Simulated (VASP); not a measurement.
# Cs4K12N (a cell with a defect) in VASP: single point with PBEsol

Aim: the single point of Cs4K12N (a cell with a defect) with PBEsol.

Program: VASP 6.6.1. These are calculated values, not measurements. Logs are shortened: lines on timing, memory, paths and dates and some standing lists are left out, and cuts for length are marked.

### 1 The cell of the first run

The cell holds a defect, 17 atoms: a = 15.689 Å, b = 15.689 Å, c = 7.844 Å, α = 60.00°, β = 60.00°, γ = 60.00°.

### 2 Single point, PBEsol

INCAR reads:

```
SYSTEM = Cs4K12N
ALGO = Normal
EDIFF = 1E-6
ENCUT = 520
GGA = PS
GGA_COMPAT = .FALSE.
ISIF = 2
ISMEAR = -1
LASPH = .TRUE.
LCHARG = .TRUE.
LELF = .TRUE.
LREAL = .FALSE.
LVHAR = .TRUE.
LWAVE = .FALSE.
NBANDS = 88
NELM = 120
PREC = Accurate
SIGMA = 0.15
```

KPOINTS reads:

```
k-points
0
G
  1 1 2
  0 0 0
```

POSCAR reads:

```
Cs4K12N
1.0
    0.0000000000     11.0937240000     11.0937240000
   11.0937240000      0.0000000000     11.0937240000
    5.5468620000      5.5468620000      0.0000000000
K Cs N
12 4 1
Direct
    0.1250000000      0.1250000000      0.2500000000
    0.3750000000      0.3750000000      0.7500000000
    0.2500000000      0.2500000000      0.5000000000
    0.1250000000      0.6250000000      0.2500000000
    0.3750000000      0.8750000000      0.7500000000
    0.2500000000      0.7500000000      0.5000000000
    0.6250000000      0.1250000000      0.2500000000
    0.8750000000      0.3750000000      0.7500000000
    0.7500000000      0.2500000000      0.5000000000
    0.6250000000      0.6250000000      0.2500000000
    0.8750000000      0.8750000000      0.7500000000
    0.7500000000      0.7500000000      0.5000000000
    0.0000000000      0.0000000000      0.0000000000
    0.0000000000      0.5000000000      0.0000000000
    0.5000000000      0.0000000000      0.0000000000
    0.5000000000      0.5000000000      0.0000000000
    0.0625000000      0.1875000000      0.6250000000
```

Potentials or basis: VASP PAW PBE potentials, release 64 (K_sv, Cs_sv, N).

Started as:

```console
> cat potpaw_PBE.64/K_sv/POTCAR potpaw_PBE.64/Cs_sv/POTCAR potpaw_PBE.64/N/POTCAR > POTCAR
> mpirun -np 1 vasp_std > vasp.out
```

OUTCAR:

```text
SYSTEM = Cs4K12N
   EDIFF = 1E-6
   ENCUT = 520
   GGA = PS
   ISIF = 2
   ISMEAR = -1
   LASPH = .TRUE.
   LREAL = .FALSE.
   NELM = 120
   PREC = Accurate

 ion  position               nearest neighbor table
   1  0.125  0.125  0.250-
   2  0.375  0.375  0.750-
   3  0.250  0.250  0.500-
   4  0.125  0.625  0.250-
   5  0.375  0.875  0.750-
   6  0.250  0.750  0.500-
[... 9 lines left out ...]
  16  0.500  0.500  0.000-
  17  0.062  0.188  0.625-

  LATTYP: Found a base centered orthorhombic cell.
 ALAT       =    15.6888949380
 B/A-ratio  =     1.4142135624
 C/A-ratio  =     0.5000000000

  Lattice vectors:

 A1 = (  -5.5468620000,   5.5468620000, -11.0937240000)
 A2 = (  -5.5468620000,   5.5468620000,  11.0937240000)
 A3 = (   5.5468620000,   5.5468620000,   0.0000000000)

Analysis of symmetry for initial positions (statically):
=====================================================================
 Subroutine PRICEL returns:
 Original cell was already a primitive cell.

 Routine SETGRP: Setting up the symmetry group for a
 base centered orthorhombic supercell.

 Subroutine GETGRP returns: Found  1 space group operations
 (whereof  1 operations were pure point group operations)
 out of a pool of  8 trial point group operations.

The static configuration has the point symmetry C_1 .

Analysis of symmetry for dynamics (positions and initial velocities):
=====================================================================
 Subroutine PRICEL returns:
 Original cell was already a primitive cell.

 Routine SETGRP: Setting up the symmetry group for a
 base centered orthorhombic supercell.

 Subroutine GETGRP returns: Found  1 space group operations
 (whereof  1 operations were pure point group operations)
 out of a pool of  8 trial point group operations.

The dynamic configuration has the point symmetry C_1 .

 Subroutine INISYM returns: Found  1 space group operations
 (whereof  1 operations are pure point group operations),
 and found     1 'primitive' translations

----------------------------------------------------------------------------------------

                                     Primitive cell

  volume of cell :    1365.3125

  direct lattice vectors                    reciprocal lattice vectors
     0.000000000 11.093724000 11.093724000    -0.045070528  0.045070528  0.045070528
    11.093724000  0.000000000 11.093724000     0.045070528 -0.045070528  0.045070528
     5.546862000  5.546862000  0.000000000     0.090141056  0.090141056 -0.090141056

  length of vectors
    15.688894938 15.688894938  7.844447469     0.078064445  0.078064445  0.156128889

  position of ions in fractional coordinates (direct lattice)
     0.125000000  0.125000000  0.250000000
     0.375000000  0.375000000  0.750000000
     0.250000000  0.250000000  0.500000000
     0.125000000  0.625000000  0.250000000
     0.375000000  0.875000000  0.750000000
     0.250000000  0.750000000  0.500000000
[... 9 lines left out ...]
     0.500000000  0.500000000  0.000000000
     0.062500000  0.187500000  0.625000000

  ion indices of the primitive-cell ions
   primitive index   ion index
                 1           1
                 2           2
                 3           3
                 4           4
                 5           5
                 6           6
[... 9 lines left out ...]
                16          16
                17          17

----------------------------------------------------------------------------------------

 KPOINTS: k-points

Automatic generation of k-mesh.
 Grid dimensions read from file:
 generate k-points for:    1    1    2

 Generating k-lattice:

  Cartesian coordinates                     Fractional coordinates (reciprocal lattice)
    -0.045070528  0.045070528  0.045070528     1.000000000  0.000000000  0.000000000
     0.045070528 -0.045070528  0.045070528     0.000000000  1.000000000  0.000000000
     0.045070528  0.045070528 -0.045070528     0.000000000  0.000000000  0.500000000

  Length of vectors
     0.078064445  0.078064445  0.078064445

  Shift w.r.t. Gamma in fractional coordinates (k-lattice)
     0.000000000  0.000000000  0.000000000

 Subroutine IBZKPT returns following result:
 ===========================================

 Found      2 irreducible k-points:

 Following reciprocal coordinates:
            Coordinates               Weight
  0.000000  0.000000  0.000000      1.000000
  0.000000  0.000000  0.500000      1.000000
   k-points           NKPTS =      2   k-points in BZ     NKDIM =      2   number of bands    NBANDS=     88
   number of dos      NEDOS =    301   number of ions     NIONS =     17
   total plane-waves  NPLWV = 864000
   dimension x,y,z NGX =   120 NGY =  120 NGZ =   60
   dimension x,y,z NGXF=   240 NGYF=  240 NGZF=  120
   ions per type =              12   4   1
   NGX,Y,Z   is equivalent  to a cutoff of  12.72, 12.72, 12.72 a.u.
   NGXF,Y,Z  is equivalent  to a cutoff of  25.43, 25.43, 25.43 a.u.
 SYSTEM =  Cs4K12N
   PREC   = accura    normal or accurate (medium, high low for compatibility)
   ISTART =      0    job   : 0-new  1-cont  2-samecut
   ICHARG =      2    charge: 1-file 2-atom 10-const
   ISPIN  =      1    spin polarized calculation?
   LNONCOLLINEAR =      F non collinear calculations
   LSORBIT =      F    spin-orbit coupling
   LASPH  =      T    aspherical Exc in radial PAW
   ENCUT  =  520.0 eV  38.22 Ry    6.18 a.u.  29.17 29.17 14.59*2*pi/ulx,y,z
   NELM   =    120;   NELMIN=  2; NELMDL= -5     # of ELM steps
   EDIFF  = 0.1E-05   stopping-criterion for ELM
   LREAL  =      F    real-space projection
   EDIFFG = 0.1E-04   stopping-criterion for IOM
   NSW    =      0    number of steps for IOM
   IBRION =     -1    ionic relax: 0-MD 1-quasi-New 2-CG
   NFREE  =      0    steps in history (QN), initial steepest desc. (CG)
   ISIF   =      2    stress and relaxation
   ISYM   =      2    0-nonsym 1-usesym 2-fastsym
   POTIM  = 0.5000    time-step for ionic-motion
   TEBEG  =    0.0;   TEEND  =   0.0 temperature during run
   PSTRESS=    0.0 pullay stress
   NELECT =     149.0000    total number of electrons
   NUPDOWN=      -1.0000    fix difference up-down
   EMIN   =  10.00;   EMAX   =-10.00  energy-range for DOS
   EFERMI =   0.00;   METHOD = LEGACY
   ISMEAR =    -1;   SIGMA  =   0.15  broadening in eV -4-tet -1-fermi 0-gaus
   EFERMI_NEDOS =   21; number of points for ismear=-14 and -15
   IALGO  =     38    algorithm
   IMIX   =      4    mixing-type and parameters
     AMIX     =   0.40;   BMIX     =  1.00
     AMIX_MAG =   1.60;   BMIX_MAG =  1.00
  volume/ion in A,a.u.               =      80.31       541.98
  Fermi-wavevector in a.u.,A,eV,Ry     =   0.782335  1.478399  8.327425  0.612048
  Thomas-Fermi vector in A             =   1.886038
   LORBIT       =      0    0 simple, 1 ext, 2 COOP (PROOUT), +10 PAW based schemes
   GGA     = PS    functional components
   LHFCALC =     F    Hartree Fock is set to
   AEXX    =    0.0000 exact exchange contribution
   IVDW    =     0    specifies the selected vdW correction
   LEPSILON=     F    determine dielectric tensor
   LRPA    =     F    only Hartree local field effects (RPA)
 non-spin polarized calculation
  energy-cutoff  :      520.00
  volume of cell :     1365.31
 maximum number of plane-waves:     36841
 NGX is ok and might be reduce to   120
   NGX = 59   NGY = 59   NGZ = 29

 number of electron     148.9999977 magnetization

 Free energy of the ion-electron system (eV)
  ---------------------------------------------------
  ext. energy  EPLUGINS =         0.00000000
  ---------------------------------------------------
  free energy    TOTEN  =       -23.92627701 eV

  energy without entropy =      -23.05875749  energy(sigma->0) =      -23.49251725

 E-fermi :  -0.1953     XC(G=0):  -5.6123

 val. band max:       -0.2175186911   @ k =   0.0000   0.0000   0.0000
 cond. band min:       0.1663299829   @ k =   0.0000   0.0000   0.0000
 fundamental gap:      0.3838486739
 Fermi energy:        -0.1953203831

 k-point     1 :       0.0000    0.0000    0.0000
  band No.  band energies     occupation
      1     -32.2637      2.00000
      2     -32.2488      2.00000
      3     -32.2398      2.00000
      4     -32.2156      2.00000
      5     -32.2066      2.00000
      6     -32.1976      2.00000
[... 78 lines left out ...]
     85       1.0853      0.00039
     86       1.1222      0.00031

 k-point     2 :       0.0000    0.0000    0.5000
  band No.  band energies     occupation
      1     -32.2636      2.00000
      2     -32.2488      2.00000
      3     -32.2398      2.00000
      4     -32.2156      2.00000
      5     -32.2066      2.00000
      6     -32.1976      2.00000
[... 78 lines left out ...]
     85       0.8331      0.00210
     86       0.9153      0.00122
 [bands above 86 left out]

------------------------ aborting loop because EDIFF is reached ----------------------------------------

  FORCE on cell =-STRESS in cart. coord.  units (eV):
  Direction    XX          YY          ZZ          XY          YZ          ZX
  --------------------------------------------------------------------------------------
  -------------------------------------------------------------------------------------
  Total       -4.9382776     -4.4639060     -4.9896105     -0.1494720      0.4095649     -0.0036713
  in kB       -5.7950076     -5.2383384     -5.8552461     -0.1754036      0.4806193     -0.0043082
  external PRESSURE =      -5.6295307 kB  Pullay stress =       0.0000000 kB

 VOLUME and BASIS-vectors are now :
 -----------------------------------------------------------------------------
  energy-cutoff  :      520.00
  volume of cell :     1365.31
      direct lattice vectors                 reciprocal lattice vectors
     0.000000000 11.093724000 11.093724000    -0.045070528  0.045070528  0.045070528
    11.093724000  0.000000000 11.093724000     0.045070528 -0.045070528  0.045070528
     5.546862000  5.546862000  0.000000000     0.090141056  0.090141056 -0.090141056

 POSITION                                       TOTAL-FORCE (eV/Angst)
 -----------------------------------------------------------------------------------
      2.77343      2.77343      2.77343         0.554586      0.248205     -0.016572
      8.32029      8.32029      8.32029         0.003182      0.003584      0.027442
      5.54686      5.54686      5.54686        -0.007866     -0.300376     -0.568835
      8.32029      2.77343      8.32029         0.002320     -0.004685      0.022855
     13.86716      8.32029     13.86716         0.044593     -0.057199     -0.006697
     11.09372      5.54686     11.09372        -0.019511      0.018038     -0.010618
[... 9 lines left out ...]
      5.54686      5.54686     11.09372         0.006557     -0.002937     -0.002511
      5.54686      4.16015      2.77343         0.001984     -0.029062     -0.050013
 -----------------------------------------------------------------------------------
    total drift:                               -0.000144      0.000068     -0.000076

  FREE ENERGIE OF THE ION-ELECTRON SYSTEM (eV)
  ---------------------------------------------------
  free  energy   TOTEN  =       -23.9262770148 eV

  energy  without entropy=      -23.0587574903  energy(sigma->0) =      -23.49251725
```

It took 9.4 min on 1 thread of Intel Xeon 6975P-C (Granite Rapids), shared host; peak memory 1.5 GiB.

What came out:

- Free energy: -23.9263 eV
- Pressure: -0.6 GPa
- Largest force: 0.737 eV/Å
- Band gap on the k mesh: zero (an odd number of electrons rules out a gap without spin polarisation)

Forces on the atoms (eV/Å):
```
K    0.555  0.248 -0.017
K    0.003  0.004  0.027
K   -0.008 -0.300 -0.569
K    0.002 -0.005  0.023
K    0.045 -0.057 -0.007
K   -0.020  0.018 -0.011
K   -0.007  0.004 -0.007
K   -0.605  0.296 -0.012
K    0.019  0.056  0.024
K    0.001 -0.007 -0.005
K    0.003 -0.001 -0.008
K    0.010 -0.012  0.008
Cs  -0.006 -0.335  0.656
Cs   0.004  0.112 -0.067
Cs  -0.005  0.013  0.015
Cs   0.007 -0.003 -0.003
N    0.002 -0.029 -0.050
```

Levels at points of the mesh, in eV from the Fermi level:
| k point | band 71 | band 72 | band 73 | band 74 | band 75 | band 76 | band 77 | band 78 | band 79 | band 80 |
| --- | --- | --- | --- | --- | --- | --- | --- | --- | --- | --- |
| (0.00, 0.00, 0.00) | -0.60 | -0.36 | -0.24 | -0.15 | -0.02 | 0.36 | 0.77 | 0.88 | 0.94 | 0.99 |
| (0.00, 0.00, 0.50) | -0.57 | -0.51 | -0.30 | -0.20 | -0.10 | -0.05 | 0.45 | 0.55 | 0.64 | 0.78 |

Caveat: the k points lie up to 0.49 Å⁻¹ apart, too coarse for converged energies and pressures of a metal; the PAW data sets were made with another functional, which shifts forces and pressure a little; spin-orbit coupling is left out, which moves the levels of the heavy elements.
